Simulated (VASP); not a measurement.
# Lattice of TiSb2 across functionals and dispersion corrections, part 2 of 3

Aim: relax TiSb2 at several levels and hold each cell against experiment. The start is a cell from a database of measured crystal structures.

VASP 6.6.1, plane waves and PAW; the level of theory is named at each step.

Still holding for the runs below: The k-mesh is coarse for a metal.

So far. Step 2 (Relaxation with LDA): It ends with a largest force of 0.007 eV/Å and a pressure of -0.05 GPa. The volume lies -4.3 % from that of the database's start, which holds the thermal and zero-point expansion of its experiment. LDA is known to overbind. The conventional cell has a = 6.607 and c = 5.656 Å.

## 3. Relaxation with PBEsol

This step: PBEsol; plane waves and PAW (Ti_sv, Sb) (VASP 6.6.1).

PBEsol restores the gradient expansion of exchange and is tuned for the cells of solids.

Input file INCAR:

```
SYSTEM = TiSb2
PREC = Accurate
ENCUT = 520
EDIFF = 1E-06
NELM = 100
ISMEAR = -1
SIGMA = 0.05
LREAL = .FALSE.
ALGO = Normal
GGA = PS
NBANDS = 28
LASPH = .TRUE.
LORBIT = 11
LWAVE = .FALSE.
LCHARG = .FALSE.
KPAR = 4
IBRION = 2
NSW = 60
ISIF = 3
EDIFFG = -0.01
```

Input file POSCAR:

```
TiSb2
1.0
   -3.3300000000      3.3300000000      2.9090000000
    3.3300000000     -3.3300000000      2.9090000000
    3.3300000000      3.3300000000     -2.9090000000
Ti Sb
2 4
Direct
    0.2500000000      0.2500000000      0.0000000000
    0.7500000000      0.7500000000      0.0000000000
    0.6515600000      0.1515600000      0.8031200000
    0.1515600000      0.3484400000      0.5000000000
    0.3484400000      0.8484400000      0.1968800000
    0.8484400000      0.6515600000      0.5000000000
```

Input file KPOINTS:

```
Automatic mesh
0
Gamma
6 6 6
0 0 0
```

PAW data sets: Ti_sv and Sb (PBE family, release 64).

Command:

```
> mpirun -np 4 vasp_std
```

Log:

```text
[banner, memory and clock lines left out]
running    4 mpi-ranks, on    1 nodes
 distrk:  each k-point on    1 cores,    4 groups
 distr:  one band on    1 cores,    1 groups

 POSCAR found type information on POSCAR TiSb
 POSCAR found :  2 types and       6 ions
 [... a notice as in an earlier step ...]

 LDA part: xc-table for (Slater+PW92), standard interpolation
 POSCAR, INCAR and KPOINTS ok, starting setup
 FFT: planning ... GRIDC
 FFT: planning ... GRID_SOFT
 FFT: planning ... GRID
 WAVECAR not read
 entering main loop
       N       E                     dE             d eps       ncg     rms          rms(c)
DAV:   1     0.436821216436E+03    0.43682E+03   -0.19500E+04  1680   0.152E+03
DAV:   2     0.160445561301E+02   -0.42078E+03   -0.41110E+03  1788   0.427E+02
DAV:   3    -0.354030883970E+02   -0.51448E+02   -0.50568E+02  2784   0.129E+02
DAV:   4    -0.402196274777E+02   -0.48165E+01   -0.47838E+01  2652   0.339E+01
DAV:   5    -0.404968967800E+02   -0.27727E+00   -0.27708E+00  2456   0.670E+00    0.145E+01
DAV:   6    -0.394368201526E+02    0.10601E+01   -0.44197E+01  2456   0.387E+01    0.922E+00
DAV:   7    -0.378463786434E+02    0.15904E+01   -0.16206E+01  2376   0.236E+01    0.496E+00
DAV:   8    -0.377030254695E+02    0.14335E+00   -0.13657E+00  2168   0.819E+00    0.972E-01
DAV:   9    -0.376986296890E+02    0.43958E-02   -0.79601E-02  2528   0.220E+00    0.544E-01
DAV:  10    -0.376985860461E+02    0.43643E-04   -0.12671E-02  2672   0.910E-01    0.132E-01
DAV:  11    -0.376983712998E+02    0.21475E-03   -0.26576E-03  2352   0.373E-01    0.609E-02
DAV:  12    -0.376983501465E+02    0.21153E-04   -0.25992E-04  2448   0.971E-02    0.630E-03
DAV:  13    -0.376983484540E+02    0.16925E-05   -0.11498E-05  2268   0.266E-02    0.329E-03
DAV:  14    -0.376983486337E+02   -0.17969E-06   -0.57438E-07  1288   0.470E-03
   1 F= -.37698349E+02 E0= -.37689478E+02  d E =-.376983E+02
 curvature:   0.00 expect dE= 0.000E+00 dE for cont linesearch  0.000E+00
 trial: gam= 0.00000 g(F)=  0.662E-02 g(S)=  0.759E-01 ort = 0.000E+00 (trialstep = 0.100E+01)
 search vector abs. value=  0.825E-01
 bond charge predicted
       N       E                     dE             d eps       ncg     rms          rms(c)
DAV:   1    -0.383427823327E+02   -0.64443E+00   -0.15725E+01  2388   0.395E+01    0.664E+00
DAV:   2    -0.380176460799E+02    0.32514E+00   -0.76131E+00  2512   0.202E+01    0.282E+00
DAV:   3    -0.377513220871E+02    0.26632E+00   -0.21020E+00  2388   0.842E+00    0.165E+00
DAV:   4    -0.377080138278E+02    0.43308E-01   -0.27833E-01  2584   0.391E+00    0.517E-01
DAV:   5    -0.377135922212E+02   -0.55784E-02   -0.40444E-02  2304   0.109E+00    0.327E-01
DAV:   6    -0.377166932320E+02   -0.31010E-02   -0.39599E-03  2740   0.278E-01    0.176E-01
DAV:   7    -0.377181784823E+02   -0.14853E-02   -0.34907E-03  2672   0.255E-01    0.424E-02
DAV:   8    -0.377182770271E+02   -0.98545E-04   -0.50614E-04  2496   0.977E-02    0.240E-02
DAV:   9    -0.377182905565E+02   -0.13529E-04   -0.45214E-05  2396   0.433E-02    0.470E-03
DAV:  10    -0.377182911989E+02   -0.64243E-06   -0.42383E-06  2292   0.139E-02
   2 F= -.37718291E+02 E0= -.37710117E+02  d E =-.199426E-01
[...]
3 F= -.37726043E+02 E0= -.37717577E+02  d E =-.276940E-01
[...]
4 F= -.37733092E+02 E0= -.37724756E+02  d E =-.704939E-02
[...]
5 F= -.37733580E+02 E0= -.37725236E+02  d E =-.753769E-02
[...]
6 F= -.37733578E+02 E0= -.37725231E+02  d E =-.753514E-02
 curvature:  -0.74 expect dE=-0.110E-03 dE for cont linesearch -0.135E-05
 ZBRENT: bracketing found
 ZBRENT: accuracy reached
 trial: gam= 0.00061 g(F)=  0.878E-04 g(S)=  0.611E-04 ort =-0.159E-03 (trialstep = 0.100E+01)
 search vector abs. value=  0.149E-03
 bond charge predicted
       N       E                     dE             d eps       ncg     rms          rms(c)
DAV:   1    -0.377340894263E+02   -0.51162E-03   -0.12200E-02  2348   0.109E+00    0.179E-01
DAV:   2    -0.377339106491E+02    0.17878E-03   -0.61275E-03  2448   0.573E-01    0.887E-02
DAV:   3    -0.377336724550E+02    0.23819E-03   -0.18384E-03  2444   0.243E-01    0.396E-02
DAV:   4    -0.377336472337E+02    0.25221E-04   -0.14860E-04  2684   0.898E-02    0.100E-02
DAV:   5    -0.377336499878E+02   -0.27541E-05   -0.22062E-05  2212   0.219E-02    0.889E-03
DAV:   6    -0.377336511497E+02   -0.11619E-05   -0.40901E-06  2172   0.112E-02    0.283E-03
DAV:   7    -0.377336510823E+02    0.67346E-07   -0.13444E-06  1436   0.538E-03
   7 F= -.37733651E+02 E0= -.37725338E+02  d E =-.732926E-04
 trial-energy change:   -0.000073  1 .order   -0.000076   -0.000149   -0.000004
 step:   1.0287(harm=  1.0287)  dis= 0.00075  next Energy=   -37.733654 (dE=-0.765E-04)
 reached required accuracy - stopping structural energy minimisation
```

Elapsed: 3.7 min, on 4 MPI ranks of AMD EPYC 7R43, shared host; peak memory 1.1 GiB; 15 min of CPU time.

From OUTCAR (step 3):

```text
 Found     30 irreducible k-points:

   NELECT =      44.0000    total number of electrons

 E-fermi :   9.9141

 k-point     1 :       0.0000    0.0000    0.0000
  band No.  band energies     occupation
    ...
     18       6.8018      2.00000
     19       6.8018      2.00000
     20       7.4850      2.00000
     21       8.1751      2.00000
     22       8.9874      2.00000
     23      10.2839      0.00123
     24      10.7299      0.00000
     25      11.3564      0.00000
     26      11.3564      0.00000
     27      11.8073      0.00000
    ...

 k-point     2 :       0.1667   -0.0000    0.0000
  band No.  band energies     occupation
    ...
     18       7.1180      2.00000
     19       7.4058      2.00000
     20       7.8462      2.00000
     21       8.1222      2.00000
     22       9.0256      2.00000
     23      10.6573      0.00000
     24      10.7085      0.00000
     25      11.2104      0.00000
     26      11.2612      0.00000
     27      11.8131      0.00000
    ...

  Total       -0.0326829     -0.0326829     -0.0473076      0.0000000      0.0000000     -0.0000000
  in kB       -0.4158145     -0.4158145     -0.6018809      0.0000000      0.0000000     -0.0000000
  external PRESSURE =      -0.4778366 kB  Pullay stress =       0.0000000 kB

  energy-cutoff  :      520.00
  volume of cell :      125.93
      direct lattice vectors                 reciprocal lattice vectors
    -3.325746361  3.325746361  2.846380447     0.000000000  0.150342193  0.175661690
     3.325746361 -3.325746361  2.846380447     0.150342193  0.000000000  0.175661690
     3.325746361  3.325746361 -2.846380447     0.150342193  0.150342193  0.000000000

 POSITION                                       TOTAL-FORCE (eV/Angst)
 -----------------------------------------------------------------------------------
      0.00000      0.00000      1.42319        -0.000000      0.000000     -0.000000
      0.00000      0.00000      4.26957        -0.000000      0.000000     -0.000000
      1.01829      4.34404      0.00000        -0.006319     -0.006319     -0.000000
      2.30746      1.01829      0.00000         0.006319     -0.006319      0.000000
      2.30746     -1.01829      2.84638         0.006319      0.006319      0.000000
      1.01829      2.30746      2.84638        -0.006319      0.006319     -0.000000
 -----------------------------------------------------------------------------------
    total drift:                               -0.000000      0.000000     -0.000000

  FREE ENERGIE OF THE ION-ELECTRON SYSTEM (eV)
  ---------------------------------------------------
  free  energy   TOTEN  =       -37.7336510823 eV

  energy  without entropy=      -37.7170241351  energy(sigma->0) =      -37.72533761

 total charge
# of ion       s       p       d       tot
------------------------------------------
    1        2.162   6.106   2.024  10.293
    2        2.162   6.106   2.024  10.293
    3        1.156   1.256   0.049   2.461
    4        1.156   1.256   0.049   2.461
    5        1.156   1.256   0.049   2.461
    6        1.156   1.256   0.049   2.461
--------------------------------------------------
tot          8.947  17.238   4.245  30.430

[... 9 parts as in an earlier step ...]

[... 5 further parts left out ...]
```

CONTCAR:

```
TiSb2
   1.00000000000000
    -3.3257463612635507    3.3257463612635507    2.8463804468752554
     3.3257463612635507   -3.3257463612635507    2.8463804468752554
     3.3257463612635507    3.3257463612635507   -2.8463804468752554
  Ti              Sb
     2     4
Direct
     0.2500000000000000    0.2500000000000000    0.0000000000000000
     0.7500000000000000    0.7500000000000000    0.0000000000000000
     0.6530919019155953    0.1530919019155954    0.8061838038311836
     0.1530919019155954    0.3469080980844046    0.5000000000000000
     0.3469080980844046    0.8469080980844047    0.1938161961688164
     0.8469080980844047    0.6530919019155953    0.5000000000000000
```

The PAW data sets were made with PBE, which is usual practice but a small mismatch for other functionals.

Relaxation path:

```tsv
step	energy less that of the first step (eV)	largest force (eV/Å)	pressure (GPa)	volume (Å³)
1	0.0000	0.1852	-2.08	129.03
2	-0.0199	0.0953	1.79	123.88
3	-0.0277	0.1280	0.38	125.62
4	-0.0347	0.0163	0.13	125.76
5	-0.0352	0.0186	0.06	125.80
6	-0.0352	0.0213	0.05	125.81
7	-0.0353	0.0089	-0.05	125.93
```

```tsv
conventional cell, symmetrised	before	after	change
a (Å)	6.660	6.651	-0.1 %
b (Å)	6.660	6.651	-0.1 %
c (Å)	5.818	5.693	-2.2 %
volume (Å³/atom)	21.51	20.99	-2.4 %
```

The atoms that moved most (Å, as changes of fractional coordinates times the final cell):

```tsv
atom	dx	dy	dz	length
Sb3	0.010	0.010	0.000	0.014
Sb4	-0.010	0.010	0.000	0.014
Sb5	-0.010	-0.010	0.000	0.014
Sb6	0.010	-0.010	0.000	0.014
```

Final coordinates:

```xyz
6
Lattice="-3.3257 3.3257 2.8464 3.3257 -3.3257 2.8464 3.3257 3.3257 -2.8464" Properties=species:S:1:pos:R:3 pbc="T T T"
Ti    0.0000    0.0000    1.4232
Ti    0.0000    0.0000    4.2696
Sb    1.0183    4.3440    0.0000
Sb    2.3075    1.0183    0.0000
Sb    2.3075   -1.0183    2.8464
Sb    1.0183    2.3075    2.8464
```

Numbers from this step:

```yaml
free_energy_toten: -37.73 eV
energy_at_zero_smearing: -37.73 eV
fermi_energy: 9.914 eV
pressure: -0.04778 GPa
scf_cycles_over_all_ionic_steps: 60
```

It ends at 20.99 Å³/atom, -2.4 % from the start, with -0.05 GPa left. The conventional cell has a = 6.651 and c = 5.693 Å.

## 4. Relaxation with r2SCAN

This step: r2SCAN; plane waves and PAW (Ti_sv, Sb) (VASP 6.6.1).

r2SCAN adds the kinetic-energy density, costs more than a GGA and is run with LASPH.

INCAR: that of step 3 with these lines changed.

```diff
@@ -9,5 +9,5 @@
 ALGO = Normal
-GGA = PS
+METAGGA = R2SCAN
+LASPH = .TRUE.
 NBANDS = 28
-LASPH = .TRUE.
 LORBIT = 11
```

POSCAR is that of step 3.

KPOINTS is that of step 3.

Command:

```
> mpirun -np 4 vasp_std
```

Log:

```text
[banner, memory and clock lines left out]
running    4 mpi-ranks, on    1 nodes
[...]
[... a notice as in an earlier step ...]

 LDA part: xc-table for (None), standard interpolation
 POSCAR, INCAR and KPOINTS ok, starting setup
[...]
entering main loop
       N       E                     dE             d eps       ncg     rms          rms(c)
DAV:   1     0.359636249724E+03    0.35964E+03   -0.20275E+04  1680   0.158E+03
DAV:   2    -0.806294156317E+02   -0.44027E+03   -0.43058E+03  1784   0.445E+02
DAV:   3    -0.135179319509E+03   -0.54550E+02   -0.53596E+02  2804   0.136E+02
DAV:   4    -0.140906504695E+03   -0.57272E+01   -0.56815E+01  2688   0.371E+01
[...]
DAV:  13    -0.131207014382E+03   -0.84369E-05   -0.33820E-05  2272   0.418E-02    0.134E-02
DAV:  14    -0.131207012485E+03    0.18968E-05   -0.93100E-06  2160   0.175E-02    0.332E-03
DAV:  15    -0.131207013213E+03   -0.72817E-06   -0.70029E-07  1168   0.684E-03
   1 F= -.13120701E+03 E0= -.13119908E+03  d E =-.131207E+03
[... from here on, the cycles between the ionic steps are left out ...]
   2 F= -.13121119E+03 E0= -.13120339E+03  d E =-.417443E-02
   3 F= -.13121480E+03 E0= -.13120695E+03  d E =-.778754E-02
   4 F= -.13121641E+03 E0= -.13120883E+03  d E =-.161290E-02
   5 F= -.13121674E+03 E0= -.13120934E+03  d E =-.193888E-02
[...]
reached required accuracy - stopping structural energy minimisation
```

Wall time 12 min (4 MPI ranks); peak memory 1.2 GiB; 49 min of CPU time.

From OUTCAR (step 4):

```text
  Total        0.0071510      0.0071510     -0.0171362      0.0000000      0.0000000      0.0000000
  in kB        0.0879453      0.0879453     -0.2107481      0.0000000      0.0000000      0.0000000
  external PRESSURE =      -0.0116192 kB  Pullay stress =       0.0000000 kB

 POSITION                                       TOTAL-FORCE (eV/Angst)
 -----------------------------------------------------------------------------------
      0.00000      0.00000      1.44604         0.000000      0.000000     -0.000000
      0.00000      0.00000      4.33812        -0.000000      0.000000     -0.000000
      1.01923      4.37503      0.00000        -0.006147     -0.006147     -0.000000
      2.33657      1.01923     -0.00000         0.006147     -0.006147     -0.000000
      2.33657     -1.01923      2.89208         0.006147      0.006147      0.000000
      1.01923      2.33657      2.89208        -0.006147      0.006147     -0.000000
 -----------------------------------------------------------------------------------
    total drift:                               -0.000000      0.000000     -0.000000

  FREE ENERGIE OF THE ION-ELECTRON SYSTEM (eV)
  ---------------------------------------------------
  free  energy   TOTEN  =      -131.2167396402 eV

  energy  without entropy=     -131.2019386645  energy(sigma->0) =     -131.20933915

[... 2 parts as in an earlier step ...]

[... 2 further parts left out ...]
[key lines of the parts left out:]
E-fermi :   9.5740
```

The steps of the relaxation:

```tsv
step	energy less that of the first step (eV)	largest force (eV/Å)	pressure (GPa)	volume (Å³)
1	0.0000	0.0563	1.11	129.03
2	-0.0042	0.0158	-1.06	131.83
3	-0.0078	0.0121	-0.20	130.68
4	-0.0094	0.0006	-0.07	130.43
5	-0.0097	0.0087	0.00	130.28
```

```tsv
conventional cell, symmetrised	before	after	change
a (Å)	6.660	6.712	+0.8 %
b (Å)	6.660	6.712	+0.8 %
c (Å)	5.818	5.784	-0.6 %
volume (Å³/atom)	21.51	21.71	+1.0 %
```

Final coordinates:

```xyz
6
Lattice="-3.3558 3.3558 2.8921 3.3558 -3.3558 2.8921 3.3558 3.3558 -2.8921" Properties=species:S:1:pos:R:3 pbc="T T T"
Ti    0.0000    0.0000    1.4460
Ti    0.0000    0.0000    4.3381
Sb    1.0192    4.3750    0.0000
Sb    2.3366    1.0192    0.0000
Sb    2.3366   -1.0192    2.8921
Sb    1.0192    2.3366    2.8921
```

It ends at 21.71 Å³/atom, +1.0 % from the start, with 0.00 GPa left. The conventional cell has a = 6.712 and c = 5.784 Å.

## 5. Relaxation with r2SCAN + rVV10

This step: r2SCAN with rVV10; plane waves and PAW (Ti_sv, Sb) (VASP 6.6.1).

LUSE_VDW switches on a nonlocal correlation term for dispersion.

INCAR: that of step 4 with these lines changed.

```diff
@@ -10,2 +10,6 @@
 METAGGA = R2SCAN
+LUSE_VDW = .TRUE.
+IVDW_NL = 2
+BPARAM = 11.95
+CPARAM = 0.0093
 LASPH = .TRUE.
```

POSCAR is that of step 4.

KPOINTS is that of step 4.

Command:

```
> mpirun -np 4 vasp_std
```

Log:

```text
[banner, memory and clock lines left out]
running    4 mpi-ranks, on    1 nodes
[...]
|                                                                             |
|               ----> ADVICE to this user running VASP <----                  |
|                                                                             |
|     You have switched on vdW-DFT.                                           |
|     This routine was written and supplied by Jiri Klimes. We recommend      |
|     that you carefully read and cite the following publications:            |
|       J. Klimes, D.R. Bowler, A. Michelides                                 |
|          J. Phys.: Cond Matt. 22 022201 (2010)                              |
|       J. Klimes, D.R. Bowler, A. Michelides                                 |
|          Phys. Rev. B. 83, 195131 (2011)                                    |
|     and references therein.                                                 |
|                                                                             |

[...]
Total rVV10 correction in eV:      1.0020440    61.1669319
Total rVV10 correction in eV:      1.0020440    61.1669319
Total rVV10 correction in eV:      1.0020440    61.1669319
Total rVV10 correction in eV:      1.0020440    61.1669319
Total rVV10 correction in eV:      1.0020421    61.1669319
Total rVV10 correction in eV:      1.0020421    61.1669319
Total rVV10 correction in eV:      1.0020421    61.1669319
Total rVV10 correction in eV:      1.0020421    61.1669319
   1 F= -.13020423E+03 E0= -.13019630E+03  d E =-.130204E+03
[... from here on, the cycles between the ionic steps are left out ...]
   2 F= -.13020943E+03 E0= -.13020185E+03  d E =-.519678E-02
   3 F= -.13020948E+03 E0= -.13020195E+03  d E =-.524971E-02
   4 F= -.13021088E+03 E0= -.13020379E+03  d E =-.140330E-02
   5 F= -.13021104E+03 E0= -.13020385E+03  d E =-.155898E-02
   6 F= -.13021104E+03 E0= -.13020384E+03  d E =-.155932E-02
   7 F= -.13021063E+03 E0= -.13020327E+03  d E =-.115097E-02
   8 F= -.13021103E+03 E0= -.13020383E+03  d E =-.155520E-02
   9 F= -.13021106E+03 E0= -.13020386E+03  d E =-.279731E-04
 trial-energy change:   -0.000028  1 .order   -0.000026   -0.000051   -0.000001
 step:   0.9959(harm=  0.9959)  dis= 0.00054  next Energy=  -130.211060 (dE=-0.264E-04)
 reached required accuracy - stopping structural energy minimisation
```

The job ended after 35 min (4 MPI ranks; peak memory 2.4 GiB).

Parts of OUTCAR (step 5):

```text
  Total        0.0146452      0.0146452     -0.0266776      0.0000000      0.0000000     -0.0000000
  in kB        0.1816893      0.1816893     -0.3309631      0.0000000      0.0000000     -0.0000000
  external PRESSURE =       0.0108051 kB  Pullay stress =       0.0000000 kB

 POSITION                                       TOTAL-FORCE (eV/Angst)
 -----------------------------------------------------------------------------------
      0.00000      0.00000      1.44024         0.000000     -0.000000      0.000000
      0.00000      0.00000      4.32072        -0.000000     -0.000000      0.000000
      1.01731      4.36523      0.00000        -0.002554     -0.002554      0.000000
      2.33062      1.01731      0.00000         0.002554     -0.002554      0.000000
      2.33062     -1.01731      2.88048         0.002554      0.002554     -0.000000
      1.01731      2.33062      2.88048        -0.002554      0.002554     -0.000000
 -----------------------------------------------------------------------------------
    total drift:                               -0.000000      0.000000     -0.000000

  FREE ENERGIE OF THE ION-ELECTRON SYSTEM (eV)
  ---------------------------------------------------
  free  energy   TOTEN  =      -130.2110614603 eV

  energy  without entropy=     -130.1966549206  energy(sigma->0) =     -130.20385819

[... 2 parts as in an earlier step ...]

[... 2 further parts left out ...]
[key lines of the parts left out:]
E-fermi :   9.6857
```

Step by step:

```tsv
step	energy less that of the first step (eV)	largest force (eV/Å)	pressure (GPa)	volume (Å³)
1	0.0000	0.0632	0.29	129.03
2	-0.0052	0.0032	-0.38	129.75
3	-0.0052	0.0037	-0.46	129.83
4	-0.0067	0.0184	0.13	128.95
5	-0.0068	0.0150	-0.02	129.16
6	-0.0068	0.0148	0.00	129.17
7	-0.0064	0.0094	-0.24	129.50
8	-0.0068	0.0145	-0.04	129.19
9	-0.0068	0.0036	0.00	129.14
```

```tsv
conventional cell, symmetrised	before	after	change
a (Å)	6.660	6.696	+0.5 %
b (Å)	6.660	6.696	+0.5 %
c (Å)	5.818	5.761	-1.0 %
volume (Å³/atom)	21.51	21.52	+0.1 %
```

Final coordinates:

```
Ti Sb
1.0
    -3.34793    3.34793    2.88048
     3.34793   -3.34793    2.88048
     3.34793    3.34793   -2.88048
Ti Sb
2 4
Direct
  0.25000 0.25000 0.00000
  0.75000 0.75000 0.00000
  0.65193 0.15193 0.80386
  0.15193 0.34807 0.50000
  0.34807 0.84807 0.19614
  0.84807 0.65193 0.50000
```

It ends at 21.52 Å³/atom, +0.1 % from the start, with 0.00 GPa left. The conventional cell has a = 6.696 and c = 5.761 Å. Against plain r2SCAN, the dispersion term moves a by -0.2 % and c by -0.4 %.

[end of part 2 of 3]

[Lines on the potential files, build, host, timing and source positions are cut from VASP's logs without a mark.]

[Logs are printed without paths, hosts, clocks, repeated set-up lines and the standing remarks that a program may print on its own settings, such as how far it seeks lower states.]

[Hosts, paths, dates, database ids (printed as entryN), source tags and the programs' standing remarks are cut or masked in the printed files.]

[A measured line is paired with the nearest computed mode of its activity, which favours agreement.]

[In band tables of VASP the shares of atoms and orbitals are scaled to a sum of 1 inside the atoms' spheres.]
